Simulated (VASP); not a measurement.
# LaMg (Pm-3m) in VASP: single point with PBEsol

Aim: the single point of LaMg with PBEsol.

All numbers are computed with VASP 6.6.1; they aren't measurements. Logs are shortened: lines on timing, memory, paths and dates and some standing lists are left out, and cuts for length are marked.

## 1. The structure

Symmetry: Pm-3m, No. 221, cubic system. The conventional cell has a = 3.965 Å, b = 3.965 Å, c = 3.965 Å, α = 90.00°, β = 90.00°, γ = 90.00°. La (site symmetry m-3m) has 8 Mg at 3.43 Å as nearest neighbours. Around Mg (site symmetry m-3m) lie 8 La at 3.43 Å.

## 2. Single point, PBEsol, non-collinear spin, zero start, spin-orbit coupling

INCAR reads:

```
ALGO     = Normal         # electronic algorithm
EDIFF    = 1E-6           # SCF threshold, eV
ENCUT    = 520            # plane-wave cutoff, eV
GGA      = PS             # functional
GGA_COMPAT= F            
ISIF     = 2              # what is computed and relaxed
ISMEAR   = -1             # smearing method
LASPH    = T              # aspherical terms in the spheres
LCHARG   = F              # write CHGCAR
LMAXMIX  = 6              # l up to which the mixer works
LORBIT   = 11             # projections on sites
LORBMOM  = T            
LREAL    = F              # projectors in reciprocal space
LSORBIT  = T              # spin-orbit coupling
LWAVE    = F              # write WAVECAR
MAGMOM   = 0 0 0 0 0 0    # initial moments
NBANDS   = 25             # bands
NELM     = 150            # most SCF steps
PREC     = Accurate       # precision mode
SIGMA    = 0.05           # smearing width, eV
```

KPOINTS reads:

```
k-points
0
Gamma
  5 5 5
```

POSCAR reads:

```
LaMg
1.0
    3.9650000000      0.0000000000      0.0000000000
    0.0000000000      3.9650000000      0.0000000000
    0.0000000000      0.0000000000      3.9650000000
La Mg
1 1
Direct
    0.5000000000      0.5000000000      0.5000000000
    0.0000000000      0.0000000000      0.0000000000
```

Potentials or basis: VASP PAW PBE potentials, release 64 (La, Mg).

Started as:

```sh
cat potpaw_PBE.64/La/POTCAR potpaw_PBE.64/Mg/POTCAR > POTCAR
mpirun -np 1 vasp_ncl > vasp.out
```

OUTCAR:

```text
EDIFF = 1E-6
   ENCUT = 520
   GGA = PS
   ISIF = 2
   ISMEAR = -1
   LASPH = T
   LORBIT = 11
   LREAL = F
   LSORBIT = T
   NELM = 150
   PREC = Accurate

 ion  position               nearest neighbor table
   1  0.500  0.500  0.500-   2 3.43   2 3.43   2 3.43   2 3.43   2 3.43   2 3.43   2 3.43   2 3.43

   2  0.000  0.000  0.000-   1 3.43   1 3.43   1 3.43   1 3.43   1 3.43   1 3.43   1 3.43   1 3.43

  LATTYP: Found a simple cubic cell.
 ALAT       =     3.9650000000

  Lattice vectors:

 A1 = (   3.9650000000,   0.0000000000,   0.0000000000)
 A2 = (   0.0000000000,   3.9650000000,   0.0000000000)
 A3 = (   0.0000000000,   0.0000000000,   3.9650000000)

Analysis of symmetry for initial positions (statically):
=====================================================================
 Subroutine PRICEL returns:
 Original cell was already a primitive cell.

 Routine SETGRP: Setting up the symmetry group for a
 simple cubic supercell.

 Subroutine GETGRP returns: Found 48 space group operations
 (whereof 48 operations were pure point group operations)
 out of a pool of 48 trial point group operations.

The static configuration has the point symmetry O_h .

Analysis of symmetry for dynamics (positions and initial velocities):
=====================================================================
 Subroutine PRICEL returns:
 Original cell was already a primitive cell.

 Routine SETGRP: Setting up the symmetry group for a
 simple cubic supercell.

 Subroutine GETGRP returns: Found 48 space group operations
 (whereof 48 operations were pure point group operations)
 out of a pool of 48 trial point group operations.

The dynamic configuration has the point symmetry O_h .

Analysis of structural, dynamic, and magnetic symmetry:
=====================================================================
 Subroutine PRICEL returns:
 Original cell was already a primitive cell.

 Routine SETGRP: Setting up the symmetry group for a
 simple cubic supercell.

 Subroutine GETGRP returns: Found 48 space group operations
 (whereof 48 operations were pure point group operations)
 out of a pool of 48 trial point group operations.

The overall configuration has the point symmetry O_h .

 Subroutine INISYM returns: Found 48 space group operations
 (whereof 48 operations are pure point group operations),
 and found     1 'primitive' translations

----------------------------------------------------------------------------------------

                                     Primitive cell

  volume of cell :      62.3347

  direct lattice vectors                    reciprocal lattice vectors
     3.965000000  0.000000000  0.000000000     0.252206810  0.000000000  0.000000000
     0.000000000  3.965000000  0.000000000     0.000000000  0.252206810  0.000000000
     0.000000000  0.000000000  3.965000000     0.000000000  0.000000000  0.252206810

  length of vectors
     3.965000000  3.965000000  3.965000000     0.252206810  0.252206810  0.252206810

  position of ions in fractional coordinates (direct lattice)
     0.500000000  0.500000000  0.500000000
     0.000000000  0.000000000  0.000000000

  ion indices of the primitive-cell ions
   primitive index   ion index
                 1           1
                 2           2

----------------------------------------------------------------------------------------

 KPOINTS: k-points

Automatic generation of k-mesh.
 Grid dimensions read from file:
 generate k-points for:    5    5    5

 Generating k-lattice:

  Cartesian coordinates                     Fractional coordinates (reciprocal lattice)
     0.050441362  0.000000000  0.000000000     0.200000000  0.000000000  0.000000000
     0.000000000  0.050441362  0.000000000     0.000000000  0.200000000  0.000000000
     0.000000000  0.000000000  0.050441362     0.000000000  0.000000000  0.200000000

  Length of vectors
     0.050441362  0.050441362  0.050441362

  Shift w.r.t. Gamma in fractional coordinates (k-lattice)
     0.000000000  0.000000000  0.000000000

 Subroutine IBZKPT returns following result:
[... 48 lines left out ...]
   EFERMI =   0.00;   METHOD = LEGACY
   ISMEAR =    -1;   SIGMA  =   0.05  broadening in eV -4-tet -1-fermi 0-gaus
   EFERMI_NEDOS =   21; number of points for ismear=-14 and -15
   IALGO  =     38    algorithm
   IMIX   =      4    mixing-type and parameters
     AMIX     =   0.40;   BMIX     =  1.00
     AMIX_MAG =   1.60;   BMIX_MAG =  1.00
  volume/ion in A,a.u.               =      31.17       210.33
  Fermi-wavevector in a.u.,A,eV,Ry     =   0.970836  1.834615 12.823811  0.942523
  Thomas-Fermi vector in A             =   2.101004
   LORBIT       =     11    0 simple, 1 ext, 2 COOP (PROOUT), +10 PAW based schemes
   GGA     = PS    functional components
   LHFCALC =     F    Hartree Fock is set to
   AEXX    =    0.0000 exact exchange contribution
   IVDW    =     0    specifies the selected vdW correction
   LEPSILON=     F    determine dielectric tensor
   LRPA    =     F    only Hartree local field effects (RPA)
  energy-cutoff  :      520.00
  volume of cell :       62.33
 maximum number of plane-waves:      3486
 NGX is ok and might be reduce to    30
   NGX = 15   NGY = 15   NGZ = 15

 number of electron      13.0000000 magnetization       0.0000000      0.0000000      0.0000000

 number of electron      12.9999998 magnetization       0.0000000     -0.0000000      0.0000000

 number of electron      12.9999998 magnetization      -0.0000000      0.0000000     -0.0000000

 Free energy of the ion-electron system (eV)
  ---------------------------------------------------
  ext. energy  EPLUGINS =         0.00000000
  ---------------------------------------------------
  free energy    TOTEN  =        -7.55238924 eV

  energy without entropy =       -7.53034692  energy(sigma->0) =       -7.54136808

 E-fermi :   5.2745     XC(G=0):  -9.1128

 val. band max:        5.1662833739   @ k =   0.4000   0.2000   0.2000
 cond. band min:       5.2931009873   @ k =   0.2000   0.2000   0.2000
 fundamental gap:      0.1268176134
 Fermi energy:         5.2745316239

 k-point     1 :       0.0000    0.0000    0.0000
  band No.  band energies     occupation
      1     -27.5480      1.00000
      2     -27.5480      1.00000
      3     -12.6436      1.00000
      4     -12.6436      1.00000
      5     -10.2579      1.00000
      6     -10.2579      1.00000
[... 269 lines left out ...]
     24       7.3127      0.00000
     25       7.4138      0.00000

------------------------ aborting loop because EDIFF is reached ----------------------------------------

  FORCE on cell =-STRESS in cart. coord.  units (eV):
  Direction    XX          YY          ZZ          XY          YZ          ZX
  --------------------------------------------------------------------------------------
  -------------------------------------------------------------------------------------
  Total       -0.6075335     -0.6075335     -0.6075335     -0.0000000      0.0000000     -0.0000000
  in kB      -15.6153335    -15.6153335    -15.6153335     -0.0000000      0.0000000     -0.0000000
  external PRESSURE =     -15.6153335 kB  Pullay stress =       0.0000000 kB

 VOLUME and BASIS-vectors are now :
 -----------------------------------------------------------------------------
  energy-cutoff  :      520.00
  volume of cell :       62.33
      direct lattice vectors                 reciprocal lattice vectors
     3.965000000  0.000000000  0.000000000     0.252206810  0.000000000  0.000000000
     0.000000000  3.965000000  0.000000000     0.000000000  0.252206810  0.000000000
     0.000000000  0.000000000  3.965000000     0.000000000  0.000000000  0.252206810

 POSITION                                       TOTAL-FORCE (eV/Angst)
 -----------------------------------------------------------------------------------
      1.98250      1.98250      1.98250         0.000000      0.000000      0.000000
      0.00000      0.00000      0.00000         0.000000      0.000000      0.000000
 -----------------------------------------------------------------------------------
    total drift:                                0.000000      0.000000      0.000000

  FREE ENERGIE OF THE ION-ELECTRON SYSTEM (eV)
  ---------------------------------------------------
  free  energy   TOTEN  =        -7.5523892363 eV

  energy  without entropy=       -7.5303469242  energy(sigma->0) =       -7.54136808

 orbital moment (x)

 # of ion     p       d       f       tot
 ------------------------------------------------
  1         0.000  -0.000   0.000  -0.000
  2         0.000  -0.000   0.000  -0.000
 ------------------------------------------------
            0.000  -0.000   0.000  -0.000

 orbital moment (y)

 # of ion     p       d       f       tot
 ------------------------------------------------
  1         0.000  -0.000  -0.000  -0.000
  2         0.000   0.000   0.000   0.000
 ------------------------------------------------
            0.000  -0.000  -0.000  -0.000

 orbital moment (z)

 # of ion     p       d       f       tot
 ------------------------------------------------
  1         0.000   0.000   0.000   0.000
  2        -0.000   0.000   0.000   0.000
 ------------------------------------------------
           -0.000   0.000   0.000   0.000

 Spin-Orbit-Coupling matrix elements

 Ion:    1  E_soc:     -0.5976842
 l=   1
     0.0000000    -0.0982210    -0.0982210
    -0.0982210     0.0000000    -0.0982210
    -0.0982210    -0.0982210     0.0000000
 l=   2
     0.0000000    -0.0002066     0.0000000    -0.0002066    -0.0010525
    -0.0002066     0.0000000    -0.0007894    -0.0002066    -0.0002631
     0.0000000    -0.0007894     0.0000000    -0.0007894     0.0000000
    -0.0002066    -0.0002066    -0.0007894     0.0000000    -0.0002631
    -0.0010525    -0.0002631     0.0000000    -0.0002631     0.0000000
 l=   3
     0.0000000    -0.0000213     0.0000000     0.0000000     0.0000000    -0.0000052    -0.0000713
    -0.0000213     0.0000000    -0.0000356     0.0000000    -0.0000356    -0.0000569    -0.0000213
     0.0000000    -0.0000356     0.0000000    -0.0000374    -0.0000057    -0.0000344     0.0000000
     0.0000000     0.0000000    -0.0000374     0.0000000    -0.0000374     0.0000000     0.0000000
     0.0000000    -0.0000356    -0.0000057    -0.0000374     0.0000000    -0.0000344     0.0000000
    -0.0000052    -0.0000569    -0.0000344     0.0000000    -0.0000344     0.0000000    -0.0000052
    -0.0000713    -0.0000213     0.0000000     0.0000000     0.0000000    -0.0000052     0.0000000

 Ion:    2  E_soc:      0.0000136
 l=   1
     0.0000000     0.0000022     0.0000022
     0.0000022     0.0000000     0.0000022
     0.0000022     0.0000022     0.0000000
 l=   2
     0.0000000     0.0000000     0.0000000     0.0000000     0.0000001
     0.0000000     0.0000000     0.0000000     0.0000000     0.0000000
     0.0000000     0.0000000     0.0000000     0.0000000     0.0000000
     0.0000000     0.0000000     0.0000000     0.0000000     0.0000000
     0.0000001     0.0000000     0.0000000     0.0000000     0.0000000
 l=   3
     0.0000000     0.0000000     0.0000000     0.0000000     0.0000000     0.0000000     0.0000000
     0.0000000     0.0000000     0.0000000     0.0000000     0.0000000     0.0000000     0.0000000
     0.0000000     0.0000000     0.0000000     0.0000000     0.0000000     0.0000000     0.0000000
     0.0000000     0.0000000     0.0000000     0.0000000     0.0000000     0.0000000     0.0000000
     0.0000000     0.0000000     0.0000000     0.0000000     0.0000000     0.0000000     0.0000000
     0.0000000     0.0000000     0.0000000     0.0000000     0.0000000     0.0000000     0.0000000
     0.0000000     0.0000000     0.0000000     0.0000000     0.0000000     0.0000000     0.0000000

 total charge

# of ion       s       p       d       f       tot
--------------------------------------------------
    1        2.067   5.576   0.805   0.074   8.522
    2        0.238   0.121   0.009   0.000   0.368
--------------------------------------------------
tot          2.305   5.697   0.814   0.074   8.890

 magnetization (x)

# of ion       s       p       d       f       tot
--------------------------------------------------
    1       -0.000  -0.000  -0.000   0.000  -0.000
    2       -0.000   0.000   0.000   0.000  -0.000
--------------------------------------------------
tot         -0.000  -0.000  -0.000   0.000  -0.000

 magnetization (y)

# of ion       s       p       d       f       tot
--------------------------------------------------
    1        0.000   0.000   0.000   0.000   0.000
    2       -0.000  -0.000   0.000   0.000  -0.000
--------------------------------------------------
tot          0.000  -0.000   0.000   0.000   0.000

 magnetization (z)

# of ion       s       p       d       f       tot
--------------------------------------------------
    1        0.000   0.000   0.000  -0.000   0.000
    2        0.000   0.000   0.000   0.000   0.000
--------------------------------------------------
tot          0.000   0.000   0.000  -0.000   0.000
```

Wall time 30 s (1 thread of Intel Xeon 6975P-C (Granite Rapids), shared host); peak memory 0.29 GiB.

What came out:

| Property | Result |
| --- | --- |
| Free energy | -7.5524 eV |
| Pressure | -1.6 GPa |
| Net moment | 0.00 μB per cell |
| Valence electrons inside the program's atomic spheres | La 8.52; Mg 0.37 |

Moments on the atoms (μB; x, y, z):
```
La  0.00 0.00 0.00
Mg  0.00 0.00 0.00
```

Caveat: the PAW data sets were made with another functional, which shifts forces and pressure a little.
